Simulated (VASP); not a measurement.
# ZrO2: VASP by hand and through ASE, part 2 of 3

Do runs on ZrO2 driven from ASE scripts give what the hand-typed input gives? All runs use r2SCAN. Left out of this account: 1 further run (self-consistent run: it stopped with no message). The start is a cell from a database of measured crystal structures.

VASP 6.6.1; r2SCAN; plane waves and PAW (Zr_sv, O).

So far. Step 2 (Reference run): The pressure is 1.89 GPa and the largest force 0.042 eV/Å, so the cell is not at a minimum at these settings.

## 3. A single point (r2SCAN, through ASE)

The single point through ASE, with the structure read from an extended xyz file.

File run.py:

```python
import numpy as np
from ase.calculators.vasp import Vasp
from ase.io import read
from ase.dft.bandgap import bandgap

atoms = read('ZrO2.xyz')

calc = Vasp(
    xc='r2scan',
    pp='PBE',
    prec='Accurate',
    encut=520,
    ediff=1e-06,
    nelm=100,
    ismear=-1,
    sigma=0.05,
    lreal=False,
    algo='Normal',
    lasph=True,
    nbands=30,
    lorbit=11,
    lwave=False,
    lcharg=False,
    kpar=4,
    isif=2,
    pp_version='64',
    setups={'Zr': '_sv', 'O': ''},
    kpts=(7, 7, 5),
    gamma=True,
    txt='vasp.out',
)
atoms.calc = calc

print("energy (eV):", round(atoms.get_potential_energy(), 6))
print("Fermi level (eV):", round(calc.get_fermi_level(), 4))
print("forces (eV/A):")
print(np.round(atoms.get_forces(), 4))
print("stress (GPa, Voigt, tension positive):", np.round(atoms.get_stress() * 160.21766, 3))
gap, p1, p2 = bandgap(calc, direct=False)
print("gap on the mesh (eV):", round(gap, 4))
```

File ZrO2.xyz:

```xyz
6
Lattice="3.5961000000 0.0000000000 0.0000000000 0.0000000000 3.5961000000 0.0000000000 0.0000000000 0.0000000000 5.1770000000" Properties=species:S:1:pos:R:3 pbc="T T T"
Zr     0.0000000000      0.0000000000      0.0000000000
Zr     1.7980500000      1.7980500000      2.5885000000
O      0.0000000000      1.7980500000      1.0509310000
O      0.0000000000      1.7980500000      3.6394310000
O      1.7980500000      0.0000000000      1.5375690000
O      1.7980500000      0.0000000000      4.1260690000
```

PAW data sets: Zr_sv and O (PBE family, release 64).

Launch:

```bash
export ASE_VASP_COMMAND="mpirun -np 4 vasp_std"
python run.py
```

The log of the run:

```text
energy (eV): -91.874429
Fermi level (eV): 7.3159
forces (eV/A):
[[ 0.      0.      0.    ]
 [-0.     -0.      0.    ]
 [ 0.     -0.     -0.0416]
 [ 0.      0.     -0.0416]
 [-0.      0.      0.0416]
 [ 0.      0.      0.0416]]
stress (GPa, Voigt, tension positive): [-1.573 -1.573 -2.549 -0.     0.    -0.   ]
gap on the mesh (eV): 4.5471
```

It took 2.5 min on 4 MPI ranks of AMD EPYC 7R43, shared host; peak memory 0.67 GiB.

ASE turned this into the INCAR:

```
ENCUT = 520.000000
SIGMA = 0.050000
EDIFF = 1.00e-06
ALGO = Normal
METAGGA = R2SCAN
PREC = Accurate
ISIF = 2
ISMEAR = -1
KPAR = 4
LORBIT = 11
NBANDS = 30
NELM = 100
LASPH = .TRUE.
LCHARG = .FALSE.
LWAVE = .FALSE.
LREAL = .FALSE.
```

The KPOINTS that ASE wrote:

```
KPOINTS created by Atomic Simulation Environment
0
Gamma
7 7 5
0 0 0
```

VASP's own log, vasp.out:

```text
[banner, memory and clock lines left out]
running    4 mpi-ranks, on    1 nodes
 distrk:  each k-point on    1 cores,    4 groups
 distr:  one band on    1 cores,    1 groups

 POSCAR found type information on POSCAR ZrO
 POSCAR found :  2 types and       6 ions
 [... a notice as in an earlier step ...]

 LDA part: xc-table for (None), standard interpolation
 POSCAR, INCAR and KPOINTS ok, starting setup
 FFT: planning ... GRIDC
 FFT: planning ... GRID_SOFT
 FFT: planning ... GRID
 WAVECAR not read
 entering main loop
       N       E                     dE             d eps       ncg     rms          rms(c)
DAV:   1     0.405583015421E+03    0.40558E+03   -0.28280E+04  1800   0.169E+03
DAV:   2    -0.912583203449E+02   -0.49684E+03   -0.48131E+03  2380   0.449E+02
DAV:   3    -0.121425895483E+03   -0.30168E+02   -0.30025E+02  2644   0.104E+02
DAV:   4    -0.123510103785E+03   -0.20842E+01   -0.20805E+01  2862   0.210E+01
DAV:   5    -0.123548678806E+03   -0.38575E-01   -0.38572E-01  2318   0.252E+00    0.377E+01
DAV:   6    -0.913567213056E+02    0.32192E+02   -0.38156E+01  2192   0.467E+01    0.128E+01
DAV:   7    -0.918210565992E+02   -0.46434E+00   -0.40577E+00  2362   0.121E+01    0.566E+00
DAV:   8    -0.920412327711E+02   -0.22018E+00   -0.22031E+00  2016   0.874E+00    0.288E+00
DAV:   9    -0.918719269092E+02    0.16931E+00   -0.72442E-01  2552   0.484E+00    0.406E-01
DAV:  10    -0.918741870654E+02   -0.22602E-02   -0.47118E-02  2522   0.110E+00    0.281E-01
DAV:  11    -0.918749287603E+02   -0.74169E-03   -0.25119E-03  2348   0.418E-01    0.176E-01
DAV:  12    -0.918744365146E+02    0.49225E-03   -0.21645E-03  2120   0.240E-01    0.322E-02
DAV:  13    -0.918744280996E+02    0.84150E-05   -0.12828E-04  2472   0.638E-02    0.699E-03
DAV:  14    -0.918744292747E+02   -0.11751E-05   -0.41661E-06  2168   0.138E-02    0.699E-03
DAV:  15    -0.918744287952E+02    0.47951E-06   -0.30923E-06  1816   0.119E-02
   1 F= -.91874429E+02 E0= -.91874429E+02  d E =-.132693E-10
```

From OUTCAR (step 3):

```text
 Found     30 irreducible k-points:

   k-points           NKPTS =     30   k-points in BZ     NKDIM =     30   number of bands    NBANDS=     30

   NELECT =      48.0000    total number of electrons

 E-fermi :   7.3159

 k-point     1 :       0.0000    0.0000    0.0000
  band No.  band energies     occupation
    ...
     20       4.8477      2.00000
     21       5.6168      2.00000
     22       6.0125      2.00000
     23       6.0146      2.00000
     24       6.0146      2.00000
     25      10.6783      0.00000
     26      11.1741      0.00000
     27      11.7710      0.00000
     28      11.9378      0.00000
     29      13.3378      0.00000
    ...

 k-point     2 :       0.1429    0.0000    0.0000
  band No.  band energies     occupation
    ...
     20       4.7835      2.00000
     21       5.5157      2.00000
     22       5.6494      2.00000
     23       5.9630      2.00000
     24       6.0592      2.00000
     25      11.0057      0.00000
     26      11.2960      0.00000
     27      11.6721      0.00000
     28      11.9571      0.00000
     29      13.4446      0.00000
    ...

  Total        0.6571491      0.6571491      1.0650763      0.0000000      0.0000000     -0.0000000
  in kB       15.7265255     15.7265255     25.4888139      0.0000000      0.0000000     -0.0000000
  external PRESSURE =      18.9806216 kB  Pullay stress =       0.0000000 kB

 POSITION                                       TOTAL-FORCE (eV/Angst)
 -----------------------------------------------------------------------------------
      0.00000      0.00000      0.00000         0.000000      0.000000      0.000000
      1.79805      1.79805      2.58850        -0.000000     -0.000000      0.000000
      0.00000      1.79805      1.05093         0.000000     -0.000000     -0.041612
      0.00000      1.79805      3.63943         0.000000      0.000000     -0.041612
      1.79805      0.00000      1.53757        -0.000000      0.000000      0.041612
      1.79805      0.00000      4.12607         0.000000      0.000000      0.041612
 -----------------------------------------------------------------------------------
    total drift:                                0.000000      0.000000      0.000000

  FREE ENERGIE OF THE ION-ELECTRON SYSTEM (eV)
  ---------------------------------------------------
  free  energy   TOTEN  =       -91.8744287952 eV

  energy  without entropy=      -91.8744287952  energy(sigma->0) =      -91.87442880

[... 8 parts as in an earlier step ...]

[... 6 further parts left out ...]
```

Numbers from this step:

```
bands                          : 30
Fermi energy                   : 7.316 eV
pressure                       : 1.898 GPa
least direct gap on the k-mesh : 4.664 eV
```

The energy equals that of the run typed by hand within 0.01 meV an atom.

## 4. Self-consistent run (r2SCAN, through ASE)

The single point through ASE, with the structure read from a CIF with its space group.

run.py: that of step 3 with these lines changed.

```diff
@@ -5,3 +5,3 @@
 
-atoms = read('ZrO2.xyz')
+atoms = read('ZrO2.cif')
```

File ZrO2.cif:

```cif
data_ZrO2
_cell_length_a 3.59610000
_cell_length_b 3.59610000
_cell_length_c 5.17700000
_cell_angle_alpha 90.00000000
_cell_angle_beta 90.00000000
_cell_angle_gamma 90.00000000
_space_group_name_H-M_alt 'P4_2/nmc'
_space_group_name_Hall 'P 4n 2n -1n'
_space_group_IT_number 137
loop_
_space_group_symop_operation_xyz
'x,y,z'
'-y+1/2,x+1/2,z+1/2'
'-x,-y,z'
'y+1/2,-x+1/2,z+1/2'
'x+1/2,-y+1/2,-z+1/2'
'-y,-x,-z'
'-x+1/2,y+1/2,-z+1/2'
'y,x,-z'
'-x+1/2,-y+1/2,-z+1/2'
'y,-x,-z'
'x+1/2,y+1/2,-z+1/2'
'-y,x,-z'
'-x,y,z'
'y+1/2,x+1/2,z+1/2'
'x,-y,z'
'-y+1/2,-x+1/2,z+1/2'
loop_
_atom_site_label
_atom_site_type_symbol
_atom_site_symmetry_multiplicity
_atom_site_Wyckoff_symbol
_atom_site_fract_x
_atom_site_fract_y
_atom_site_fract_z
_atom_site_occupancy
Zr1 Zr 2 a 0.0000000000 0.0000000000 0.0000000000 1
O1 O 4 d 0.0000000000 0.5000000000 0.2030000000 1
```

The log of the run:

```text
energy (eV): -91.874429
Fermi level (eV): 7.3159
forces (eV/A):
[[ 0.      0.      0.    ]
 [-0.     -0.      0.    ]
 [ 0.     -0.     -0.0416]
 [ 0.      0.     -0.0416]
 [-0.      0.      0.0416]
 [ 0.      0.      0.0416]]
stress (GPa, Voigt, tension positive): [-1.573 -1.573 -2.549 -0.     0.    -0.   ]
gap on the mesh (eV): 4.5471
```

Run time: 2.4 min. Hardware: 4 MPI ranks; peak memory 0.67 GiB; 9.2 min of CPU time.

ASE turned this into the INCAR:

```
ENCUT = 520.000000
SIGMA = 0.050000
EDIFF = 1.00e-06
ALGO = Normal
METAGGA = R2SCAN
PREC = Accurate
ISIF = 2
ISMEAR = -1
KPAR = 4
LORBIT = 11
NBANDS = 30
NELM = 100
LASPH = .TRUE.
LCHARG = .FALSE.
LWAVE = .FALSE.
LREAL = .FALSE.
```

The KPOINTS that ASE wrote:

```
KPOINTS created by Atomic Simulation Environment
0
Gamma
7 7 5
0 0 0
```

VASP's own log, vasp.out:

```text
[... set-up lines as in an earlier step ...]
 entering main loop
       N       E                     dE             d eps       ncg     rms          rms(c)
[... 15 cycles as in an earlier step ...]
   1 F= -.91874429E+02 E0= -.91874429E+02  d E =-.132693E-10
```

OUTCAR, selected parts (step 4):

```text
 Found     30 irreducible k-points:

   NELECT =      48.0000    total number of electrons

 E-fermi :   7.3159

[... 21 parts as in an earlier step ...]
```

The energy equals that of the run typed by hand within 0.01 meV an atom.

## 5. Full relaxation (r2SCAN, through ASE)

Properties are meant for the cell that this level of theory prefers, so cell and atoms are relaxed first (ISIF = 3) until forces and stress are small; EDIFFG sets the threshold.

run.py: that of step 4 with these lines changed.

```diff
@@ -3,3 +3,2 @@
 from ase.io import read
-from ase.dft.bandgap import bandgap
 
@@ -24,3 +23,6 @@
     kpar=4,
-    isif=2,
+    ibrion=2,
+    nsw=60,
+    isif=3,
+    ediffg=-0.01,
     pp_version='64',
@@ -38,3 +40,5 @@
 print("stress (GPa, Voigt, tension positive):", np.round(atoms.get_stress() * 160.21766, 3))
-gap, p1, p2 = bandgap(calc, direct=False)
-print("gap on the mesh (eV):", round(gap, 4))
+print("cell (A, degrees):", np.round(atoms.cell.cellpar(), 4))
+print("volume (A^3):", round(atoms.get_volume(), 4))
+print("positions:")
+print(np.round(atoms.get_scaled_positions(), 5))
```

File ZrO2.cif:

```cif
data_ZrO2
_cell_length_a 3.59610000
_cell_length_b 3.59610000
_cell_length_c 5.17700000
_cell_angle_alpha 90.00000000
_cell_angle_beta 90.00000000
_cell_angle_gamma 90.00000000
_space_group_name_H-M_alt 'P1'
_space_group_name_Hall 'P 1'
_space_group_IT_number 1
loop_
_space_group_symop_operation_xyz
'x,y,z'
loop_
_atom_site_label
_atom_site_type_symbol
_atom_site_symmetry_multiplicity
_atom_site_Wyckoff_symbol
_atom_site_fract_x
_atom_site_fract_y
_atom_site_fract_z
_atom_site_occupancy
Zr1 Zr 1 a 0.0000000000 0.0000000000 0.0000000000 1
Zr2 Zr 1 a 0.5000000000 0.5000000000 0.5000000000 1
O1 O 1 a 0.0000000000 0.5000000000 0.2030000000 1
O2 O 1 a 0.0000000000 0.5000000000 0.7030000000 1
O3 O 1 a 0.5000000000 0.0000000000 0.2970000000 1
O4 O 1 a 0.5000000000 0.0000000000 0.7970000000 1
```

The log of the run:

```text
energy (eV): -91.88307
Fermi level (eV): 7.0947
forces (eV/A):
[[-0.      0.      0.    ]
 [-0.      0.      0.    ]
 [-0.      0.      0.0028]
 [-0.      0.      0.0028]
 [ 0.     -0.     -0.0028]
 [ 0.      0.     -0.0028]]
stress (GPa, Voigt, tension positive): [-0.045 -0.045  0.118 -0.    -0.    -0.   ]
cell (A, degrees): [ 3.603   3.603   5.2286 90.     90.     90.    ]
volume (A^3): 67.8743
positions:
[[0.      0.      0.     ]
 [0.5     0.5     0.5    ]
 [1.      0.5     0.19746]
 [1.      0.5     0.69746]
 [0.5     0.      0.30254]
 [0.5     0.      0.80254]]
```

Run time: 15 min. Hardware: 4 MPI ranks; peak memory 0.71 GiB; 58 min of CPU time.

The INCAR that ASE wrote:

```
ENCUT = 520.000000
SIGMA = 0.050000
EDIFF = 1.00e-06
EDIFFG = -1.00e-02
ALGO = Normal
METAGGA = R2SCAN
PREC = Accurate
IBRION = 2
ISIF = 3
ISMEAR = -1
KPAR = 4
LORBIT = 11
NBANDS = 30
NELM = 100
NSW = 60
LASPH = .TRUE.
LCHARG = .FALSE.
LWAVE = .FALSE.
LREAL = .FALSE.
```

The KPOINTS that ASE wrote:

```
KPOINTS created by Atomic Simulation Environment
0
Gamma
7 7 5
0 0 0
```

VASP's own log, vasp.out:

```text
[... set-up lines as in an earlier step ...]
 entering main loop
       N       E                     dE             d eps       ncg     rms          rms(c)
[... 15 cycles as in an earlier step ...]
   1 F= -.91874429E+02 E0= -.91874429E+02  d E =-.918744E+02
 curvature:   0.00 expect dE= 0.000E+00 dE for cont linesearch  0.000E+00
 trial: gam= 0.00000 g(F)=  0.334E-03 g(S)=  0.161E-01 ort = 0.000E+00 (trialstep = 0.100E+01)
 search vector abs. value=  0.164E-01
 bond charge predicted
       N       E                     dE             d eps       ncg     rms          rms(c)
DAV:   1    -0.919596988789E+02   -0.85270E-01   -0.35947E+00  1908   0.157E+01    0.338E+00
DAV:   2    -0.918918438063E+02    0.67855E-01   -0.32608E-01  2304   0.369E+00    0.138E+00
DAV:   3    -0.918717936246E+02    0.20050E-01   -0.44188E-02  2546   0.163E+00    0.280E-01
DAV:   4    -0.918714360372E+02    0.35759E-03   -0.10334E-02  2806   0.539E-01    0.241E-01
DAV:   5    -0.918719357334E+02   -0.49970E-03   -0.66788E-04  2470   0.124E-01    0.105E-01
DAV:   6    -0.918721970582E+02   -0.26132E-03   -0.98149E-04  3024   0.138E-01    0.189E-02
DAV:   7    -0.918721924074E+02    0.46508E-05   -0.28382E-05  2202   0.327E-02    0.984E-03
DAV:   8    -0.918721916856E+02    0.72179E-06   -0.74979E-06  2406   0.171E-02
   2 F= -.91872192E+02 E0= -.91872192E+02  d E =0.223711E-02
[... from here on, the cycles between the ionic steps are left out ...]
   3 F= -.91877993E+02 E0= -.91877993E+02  d E =-.356432E-02
   4 F= -.91879414E+02 E0= -.91879414E+02  d E =-.142107E-02
   5 F= -.91880444E+02 E0= -.91880444E+02  d E =-.245063E-02
   6 F= -.91880641E+02 E0= -.91880641E+02  d E =-.264830E-02
   7 F= -.91881528E+02 E0= -.91881528E+02  d E =-.886652E-03
   8 F= -.91882681E+02 E0= -.91882681E+02  d E =-.203925E-02
   9 F= -.91882665E+02 E0= -.91882665E+02  d E =-.202331E-02
  10 F= -.91883070E+02 E0= -.91883070E+02  d E =-.242862E-02
 curvature:  -1.96 expect dE=-0.748E-04 dE for cont linesearch -0.448E-07
 ZBRENT: interpolating
 opt :   1.6703  next Energy=   -91.883070 (dE=-0.243E-02)
 bond charge predicted
       N       E                     dE             d eps       ncg     rms          rms(c)
DAV:   1    -0.918830710573E+02   -0.12518E-05   -0.23779E-03  1812   0.301E-01    0.108E-02
DAV:   2    -0.918830708068E+02    0.25057E-06   -0.42053E-05  2242   0.396E-02    0.504E-03
DAV:   3    -0.918830703721E+02    0.43463E-06   -0.13198E-06  1330   0.881E-03
  11 F= -.91883070E+02 E0= -.91883070E+02  d E =-.242896E-02
 curvature:  -2.21 expect dE=-0.610E-04 dE for cont linesearch -0.204E-05
 trial: gam=-0.05518 g(F)=  0.153E-05 g(S)=  0.261E-04 ort =-0.857E-04 (trialstep = 0.607E+00)
 search vector abs. value=  0.613E-04
 reached required accuracy - stopping structural energy minimisation
```

Parts of OUTCAR (step 5):

```text
   NELECT =      48.0000    total number of electrons

 E-fermi :   7.0947

 k-point     1 :       0.0000    0.0000    0.0000
  band No.  band energies     occupation
    ...
     20       4.6287      2.00000
     21       5.2457      2.00000
     22       5.7929      2.00000
     23       5.8423      2.00000
     24       5.8423      2.00000
     25      10.5246      0.00000
     26      11.0208      0.00000
     27      11.7164      0.00000
     28      11.7755      0.00000
     29      13.1265      0.00000
    ...

  Total        0.0191548      0.0191548     -0.0501124      0.0000000      0.0000000      0.0000000
  in kB        0.4521497      0.4521497     -1.1829060      0.0000000      0.0000000      0.0000000
  external PRESSURE =      -0.0928688 kB  Pullay stress =       0.0000000 kB

 POSITION                                       TOTAL-FORCE (eV/Angst)
 -----------------------------------------------------------------------------------
      0.00000      0.00000      0.00000        -0.000000      0.000000      0.000000
      1.80148      1.80148      2.61430        -0.000000      0.000000      0.000000
      3.60296      1.80148      1.03245        -0.000000      0.000000      0.002819
      3.60296      1.80148      3.64675        -0.000000      0.000000      0.002819
      1.80148      0.00000      1.58185         0.000000     -0.000000     -0.002819
      1.80148      0.00000      4.19615         0.000000      0.000000     -0.002819
 -----------------------------------------------------------------------------------
    total drift:                                0.000000      0.000000      0.000000

  FREE ENERGIE OF THE ION-ELECTRON SYSTEM (eV)
  ---------------------------------------------------
  free  energy   TOTEN  =       -91.8830703721 eV

  energy  without entropy=      -91.8830703721  energy(sigma->0) =      -91.88307037

 reached required accuracy - stopping structural energy minimisation

[... 8 parts as in an earlier step ...]

[... 9 further parts left out ...]
```

CONTCAR:

```
Zr O
   1.00000000000000
     3.6029637952283893    0.0000000000000000   -0.0000000000000000
     0.0000000000000000    3.6029637952283893    0.0000000000000000
    -0.0000000000000000    0.0000000000000000    5.2286015151529588
  Zr              O
     2     4
Direct
     0.0000000000000000    0.0000000000000000    0.0000000000000000
     0.5000000000000000    0.5000000000000000    0.5000000000000000
     1.0000000000000000    0.5000000000000000    0.1974619644912064
     1.0000000000000000    0.5000000000000000    0.6974619644912065
     0.5000000000000000    0.0000000000000000    0.3025380355087937
     0.5000000000000000    0.0000000000000000    0.8025380355087935
```

The run keeps the 16 symmetry operations of its start, so it cannot find a distortion of lower symmetry.

Step by step:

```tsv
step	energy less that of the first step (eV)	largest force (eV/Å)	pressure (GPa)	volume (Å³)
1	0.0000	0.0416	1.90	66.95
2	0.0022	0.1349	-2.72	68.24
3	-0.0036	0.0828	-0.17	67.51
4	-0.0050	0.0786	-0.09	67.55
5	-0.0060	0.0593	0.22	67.65
6	-0.0062	0.0644	0.13	67.62
7	-0.0071	0.0496	0.12	67.67
8	-0.0083	0.0258	0.04	67.77
9	-0.0082	0.0282	-0.08	67.97
10	-0.0086	0.0001	-0.03	67.87
11	-0.0086	0.0028	-0.01	67.87
```

```tsv
conventional cell, symmetrised	before	after	change
a (Å)	3.596	3.603	+0.2 %
b (Å)	3.596	3.603	+0.2 %
c (Å)	5.177	5.229	+1.0 %
volume (Å³/atom)	11.16	11.31	+1.4 %
```

The atoms that moved most (Å, as changes of fractional coordinates times the final cell):

```tsv
atom	dx	dy	dz	length
O3	0.000	0.000	-0.029	0.029
O5	0.000	0.000	0.029	0.029
O6	0.000	0.000	0.029	0.029
O4	0.000	0.000	-0.029	0.029
```

The relaxed structure:

```xyz
6
Lattice="3.6030 0.0000 0.0000 0.0000 3.6030 0.0000 0.0000 0.0000 5.2286" Properties=species:S:1:pos:R:3 pbc="T T T"
Zr    0.0000    0.0000    0.0000
Zr    1.8015    1.8015    2.6143
O     0.0000    1.8015    1.0324
O     0.0000    1.8015    3.6468
O     1.8015    0.0000    1.5819
O     1.8015    0.0000    4.1962
```

Numbers from this step:

* free energy (TOTEN): -91.8831 eV
* Fermi energy: 7.095 eV
* pressure: -0.009287 GPa
* SCF cycles over all ionic steps: 76
* gap on the k-mesh: 4.588 eV
* least direct gap on the k-mesh: 4.682 eV

It ends with a largest force of 0.003 eV/Å and a pressure of -0.01 GPa.

(Part 2 of 3 ends here.)

[Lines on the potential files, build, host, timing and source positions are cut from VASP's logs without a mark.]

[Logs are printed without paths, hosts, clocks, repeated set-up lines and the standing remarks that a program may print on its own settings, such as how far it seeks lower states.]

[Hosts, paths, dates, database ids (printed as entryN), source tags and the programs' standing remarks are cut or masked in the printed files.]

[A measured line is paired with the nearest computed mode of its activity, which favours agreement.]

[In band tables of VASP the shares of atoms and orbitals are scaled to a sum of 1 inside the atoms' spheres.]
